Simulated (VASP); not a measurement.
# HgSe: relaxed cell and zone-centre modes

What lattice and vibrations does HgSe have at one level of theory? The starting structure is a measured crystal structure from the Crystallography Open Database. All runs use PBEsol.

Program: VASP 6.6.1. Level of theory: Kohn-Sham DFT with plane waves and PAW; PBEsol. Results are calculated unless marked as measured.

**1. Set-up**

The structure is cubic, space group F-43m (No. 216). Conventional cell: a = 6.072 Å, b = 6.072 Å, c = 6.072 Å, α = 90.00°, β = 90.00°, γ = 90.00°. Nearest to Hg lie 4 Se at 2.63 Å. Nearest to Se lie 4 Hg at 2.63 Å. Farther neighbours and most contacts between anions are not listed.

Coordinates:

```
Hg Se
1.0
     0.00000    3.03600    3.03600
     3.03600    0.00000    3.03600
     3.03600    3.03600    0.00000
Hg Se
1 1
Cartesian
  0.0000 0.0000 0.0000
  4.5540 4.5540 4.5540
```

**2. Relaxation**

This run starts from the cell of an earlier relaxation, which isn't shown; the restart sets up the plane waves anew.

Contents of INCAR:

```
SYSTEM = HgSe
PREC = Accurate
ENCUT = 500
EDIFF = 1E-07
NELM = 100
ISMEAR = 0
SIGMA = 0.05
LREAL = .FALSE.
ALGO = Normal
GGA = PS
NBANDS = 15
LORBIT = 11
LWAVE = .FALSE.
LCHARG = .FALSE.
KPAR = 4
IBRION = 2
NSW = 50
ISIF = 3
EDIFFG = -0.002
```

Contents of POSCAR:

```
HgSe
1.0
    0.0000000000      3.0723483997      3.0723483997
    3.0723483997      0.0000000000      3.0723483997
    3.0723483997      3.0723483997      0.0000000000
Hg Se
1 1
Direct
    0.0000000000      0.0000000000      0.0000000000
    0.7500000000      0.7500000000      0.7500000000
```

Contents of KPOINTS:

```
Automatic mesh
0
Gamma
10 10 10
0 0 0
```

Potentials, in the order of the species: Hg and Se (PBE family, release 64).

Run with:

```bash
> mpirun -np 4 vasp_std
```

The program printed:

```text
[banner, memory and clock lines left out]
running    4 mpi-ranks, on    1 nodes
 distrk:  each k-point on    1 cores,    4 groups
 distr:  one band on    1 cores,    1 groups

 POSCAR found type information on POSCAR HgSe
 POSCAR found :  2 types and       2 ions
|                                                                             |
|               ----> ADVICE to this user running VASP <----                  |
|                                                                             |
|     You enforced a specific xc type in the INCAR file but a different       |
|     [... a line on the potential file left out ...]
|     I HOPE YOU KNOW WHAT YOU ARE DOING!                                     |
|                                                                             |

 LDA part: xc-table for (Slater+PW92), standard interpolation
 POSCAR, INCAR and KPOINTS ok, starting setup
 FFT: planning ... GRIDC
 FFT: planning ... GRID_SOFT
 FFT: planning ... GRID
 WAVECAR not read
 entering main loop
       N       E                     dE             d eps       ncg     rms          rms(c)
DAV:   1     0.107404556780E+03    0.10740E+03   -0.83824E+03  1434   0.103E+03
DAV:   2    -0.103830369099E+01   -0.10844E+03   -0.10211E+03  1620   0.247E+02
DAV:   3    -0.510466127419E+01   -0.40664E+01   -0.40536E+01  1718   0.487E+01
DAV:   4    -0.512156438128E+01   -0.16903E-01   -0.16902E-01  1676   0.328E+00
DAV:   5    -0.512165379008E+01   -0.89409E-04   -0.89408E-04  1816   0.213E-01    0.731E+00
DAV:   6    -0.482459405574E+01    0.29706E+00   -0.53291E-01  1952   0.109E+01    0.580E+00
DAV:   7    -0.481213748420E+01    0.12457E-01   -0.11502E-01  1550   0.257E+00    0.266E+00
DAV:   8    -0.480977067304E+01    0.23668E-02   -0.14449E-02  1641   0.154E+00    0.186E-01
DAV:   9    -0.480950551214E+01    0.26516E-03   -0.16116E-03  1795   0.599E-01    0.607E-02
DAV:  10    -0.480949681943E+01    0.86927E-05   -0.13979E-04  1613   0.143E-01    0.296E-02
DAV:  11    -0.480950552386E+01   -0.87044E-05   -0.52658E-05  1634   0.883E-02    0.297E-02
DAV:  12    -0.480950247827E+01    0.30456E-05   -0.11821E-05  1676   0.495E-02    0.725E-03
DAV:  13    -0.480950253442E+01   -0.56142E-07   -0.63123E-07  1606   0.561E-03
   1 F= -.48095025E+01 E0= -.48094630E+01  d E =-.480950E+01
 curvature:   0.00 expect dE= 0.000E+00 dE for cont linesearch  0.000E+00
 trial: gam= 0.00000 g(F)=  0.358E-48 g(S)=  0.831E-06 ort = 0.000E+00 (trialstep = 0.100E+01)
 search vector abs. value=  0.831E-06
 reached required accuracy - stopping structural energy minimisation
```

Run time: 6 s. Hardware: 4 MPI ranks of Intel Xeon 6975P-C (Granite Rapids), shared host; peak memory 0.76 GiB.

Lines that name or quote the potential files are left out of all logs, and their timing lines are given in words.

From OUTCAR (step 2):

```text
ion  position               nearest neighbor table
   1  0.000  0.000  0.000-   2 2.66   2 2.66   2 2.66   2 2.66
   2  0.750  0.750  0.750-   1 2.66   1 2.66   1 2.66   1 2.66

  LATTYP: Found a face centered cubic cell.
 ALAT       =     6.1446967994

 Subroutine GETGRP returns: Found 24 space group operations
 (whereof 24 operations were pure point group operations)

The static configuration has the point symmetry T_d .

 Found     47 irreducible k-points:

   k-points           NKPTS =     47   k-points in BZ     NKDIM =     47   number of bands    NBANDS=     15

   dimension x,y,z NGX =    32 NGY =   32 NGZ =   32
   dimension x,y,z NGXF=    64 NGYF=   64 NGZF=   64

   ENCUT  =  500.0 eV  36.75 Ry    6.06 a.u.   7.92  7.92  7.92*2*pi/ulx,y,z

   NELECT =      18.0000    total number of electrons

 k-points in reciprocal lattice and weights: Automatic mesh
   0.00000000  0.00000000  0.00000000       0.001
   0.10000000  0.00000000  0.00000000       0.008
   0.20000000  0.00000000  0.00000000       0.008
   0.30000000  0.00000000  0.00000000       0.008
   0.40000000  0.00000000  0.00000000       0.008
   0.50000000  0.00000000  0.00000000       0.004
   0.10000000  0.10000000  0.00000000       0.006
   0.20000000  0.10000000  0.00000000       0.024
   0.30000000  0.10000000  0.00000000       0.024
[...]
-0.30000000  0.40000000  0.20000000       0.024
  -0.30000000  0.50000000  0.20000000       0.012

 average (electrostatic) potential at core
       1 -41.3800       2 -56.6792

 E-fermi :   1.3356

 k-point     1 :       0.0000    0.0000    0.0000
  band No.  band energies     occupation
    ...
      6      -4.9717      2.00000
      7       0.2495      2.00000
      8       1.3201      1.33936
      9       1.3201      1.33936
     10       1.3201      1.33936
     11       6.7756      0.00000
     12       6.7756      0.00000
     13       6.7756      0.00000
     14       9.5737      0.00000
     15      12.5379      0.00000

 k-point     2 :       0.1000    0.0000    0.0000
  band No.  band energies     occupation
    ...
      5      -4.9734      2.00000
      6      -4.9734      2.00000
      7      -0.3416      2.00000
      8       1.2205      1.99888
      9       1.2205      1.99888
     10       1.7375      0.00000
     11       6.4887      0.00000
     12       6.9158      0.00000
     13       6.9158      0.00000
     14      10.3020      0.00000
    ...

 k-point     3 :       0.2000    0.0000    0.0000
  band No.  band energies     occupation
    ...
      5      -4.9731      2.00000
      6      -4.9731      2.00000
      7      -1.3636      2.00000
      8       0.9744      2.00000
      9       0.9744      2.00000
     10       2.1926      0.00000
     11       6.3872      0.00000
     12       7.2217      0.00000
     13       7.2217      0.00000
     14      10.8756      0.00000
    ...

  Total       -0.0033888     -0.0033888     -0.0033888      0.0000000      0.0000000     -0.0000000
  in kB       -0.0936076     -0.0936076     -0.0936076      0.0000000      0.0000000     -0.0000000
  external PRESSURE =      -0.0936076 kB  Pullay stress =       0.0000000 kB

  energy-cutoff  :      500.00
  volume of cell :       58.00
      direct lattice vectors                 reciprocal lattice vectors
     0.000000000  3.072348400  3.072348400    -0.162741960  0.162741960  0.162741960
     3.072348400  0.000000000  3.072348400     0.162741960 -0.162741960  0.162741960
     3.072348400  3.072348400  0.000000000     0.162741960  0.162741960 -0.162741960

 POSITION                                       TOTAL-FORCE (eV/Angst)
 -----------------------------------------------------------------------------------
      0.00000      0.00000      0.00000        -0.000000     -0.000000     -0.000000
      4.60852      4.60852      4.60852         0.000000      0.000000      0.000000
 -----------------------------------------------------------------------------------
    total drift:                                0.000000      0.000000     -0.000000

  FREE ENERGIE OF THE ION-ELECTRON SYSTEM (eV)
  ---------------------------------------------------
  free  energy   TOTEN  =        -4.8095025344 eV

  energy  without entropy=       -4.8094234257  energy(sigma->0) =       -4.80946298

 reached required accuracy - stopping structural energy minimisation

 total charge
# of ion       s       p       d       tot
------------------------------------------
    1        0.710   0.394   9.381  10.485
    2        1.466   2.280   0.033   3.779
--------------------------------------------------
tot          2.176   2.674   9.414  14.264

[... 3 further parts left out ...]
```

The PAW data sets were made with PBE, which is usual practice but a small mismatch for other functionals. The run keeps the 24 symmetry operations of its start, so it cannot find a distortion of lower symmetry.

The relaxed cell holds 29.001 Å³ an atom, with a = 6.145 Å (+1.2 % against the database cell). Pressures at 0.985 and 1.015 times this volume, from two more relaxations that aren't shown, give a bulk modulus of 51.5 GPa.

**3. Modes of the relaxed cell**

Edit INCAR of step 2 so:

```diff
@@ -3,3 +3,3 @@
 ENCUT = 500
-EDIFF = 1E-07
+EDIFF = 1E-08
 NELM = 100
@@ -15,5 +15,3 @@
 KPAR = 4
-IBRION = 2
-NSW = 50
-ISIF = 3
-EDIFFG = -0.002
+IBRION = 8
+ISIF = 2
```

POSCAR is that of step 2.

Contents of KPOINTS:

```
Automatic mesh
0
Gamma
12 12 12
0 0 0
```

Run with:

```bash
> mpirun -np 4 vasp_std
```

The program printed:

```text
[banner, memory and clock lines left out]
running    4 mpi-ranks, on    1 nodes
[...]
[... a notice as in an earlier step ...]

 LDA part: xc-table for (Slater+PW92), standard interpolation
 POSCAR, INCAR and KPOINTS ok, starting setup
[...]
entering main loop
       N       E                     dE             d eps       ncg     rms          rms(c)
DAV:   1     0.106465245299E+03    0.10647E+03   -0.82421E+03  2200   0.103E+03
DAV:   2    -0.108237164109E+01   -0.10755E+03   -0.10058E+03  2433   0.247E+02
DAV:   3    -0.510442242609E+01   -0.40221E+01   -0.40082E+01  2678   0.491E+01
DAV:   4    -0.512175285567E+01   -0.17330E-01   -0.17329E-01  2552   0.327E+00
[...]
DAV:  13    -0.480978571750E+01   -0.54095E-07   -0.63796E-07  2594   0.562E-03    0.698E-03
DAV:  14    -0.480978575847E+01   -0.40974E-07   -0.13753E-08  2180   0.145E-03    0.436E-03
DAV:  15    -0.480978575616E+01    0.23126E-08   -0.85784E-08  2363   0.217E-03
   1 F= -.48097858E+01 E0= -.48097585E+01  d E =-.545915E-04
[...]
RMM:   9    -0.377001428358E+00    0.53543E-07   -0.27879E-09 14087   0.949E-05    0.880E-06
RMM:  10    -0.377001467584E+00   -0.39227E-07   -0.43873E-10 15000   0.197E-05    0.204E-06
RMM:  11    -0.377001474092E+00   -0.65076E-08   -0.49424E-11 12564   0.772E-06    0.766E-07
 first order change of Fermi-energy  -0.10326E-03
 force on displaced ion       1 direction 1 :  -3.295  -0.000  -0.000
 Linear response progress:
  Degree of freedom:   2/  2
       N       E                     dE             d eps       ncg     rms          rms(c)
RMM:   1    -0.821251314407E-01   -0.82125E-01    0.85459E-02 20677   0.142E+00
RMM:   2    -0.827780379912E-01   -0.65291E-03   -0.13866E-03 12899   0.274E-01    0.144E-01
RMM:   3    -0.828190023303E-01   -0.40964E-04   -0.42990E-05 13751   0.421E-02    0.821E-02
RMM:   4    -0.829849388946E-01   -0.16594E-03   -0.38443E-05 13696   0.389E-02    0.855E-03
[...]
RMM:   9    -0.830049559551E-01   -0.39609E-07   -0.61208E-10 13523   0.604E-05    0.144E-05
RMM:  10    -0.830050207374E-01   -0.64782E-07    0.63379E-10 14097   0.156E-05    0.358E-06
RMM:  11    -0.830050232503E-01   -0.25128E-08    0.55795E-10 12205   0.518E-06    0.982E-07
 first order change of Fermi-energy   0.29789E-03
 force on displaced ion       2 direction 1 :  -3.288   0.000   0.000
 Linear response finished
```

It took 60 s on 4 MPI ranks; peak memory 2.4 GiB.

OUTCAR, selected parts (step 3):

```text
  Total       -0.0025888     -0.0025888     -0.0025888      0.0000000      0.0000000      0.0000000
  in kB       -0.0715097     -0.0715097     -0.0715097      0.0000000      0.0000000      0.0000000
  external PRESSURE =      -0.0715097 kB  Pullay stress =       0.0000000 kB

 POSITION                                       TOTAL-FORCE (eV/Angst)
 -----------------------------------------------------------------------------------
      0.00000      0.00000      0.00000        -0.000000     -0.000000      0.000000
      4.60852      4.60852      4.60852         0.000000      0.000000     -0.000000
 -----------------------------------------------------------------------------------
    total drift:                                0.000000      0.000000      0.000000

[... 1 part as in an earlier step ...]

[... 1 further part left out ...]
```

The zone-centre modes at 29.001 Å³ an atom are T2 125.7 cm⁻¹.

(Part 1 of 2 ends here.)

[Lines on the potential files, build, host, timing and source positions are cut from VASP's logs without a mark.]

[Logs are printed without paths, hosts, clocks, repeated set-up lines and the standing remarks that a program may print on its own settings, such as how far it seeks lower states.]

[Hosts, paths, dates, database ids (printed as entryN), source tags and the programs' standing remarks are cut or masked in the printed files.]
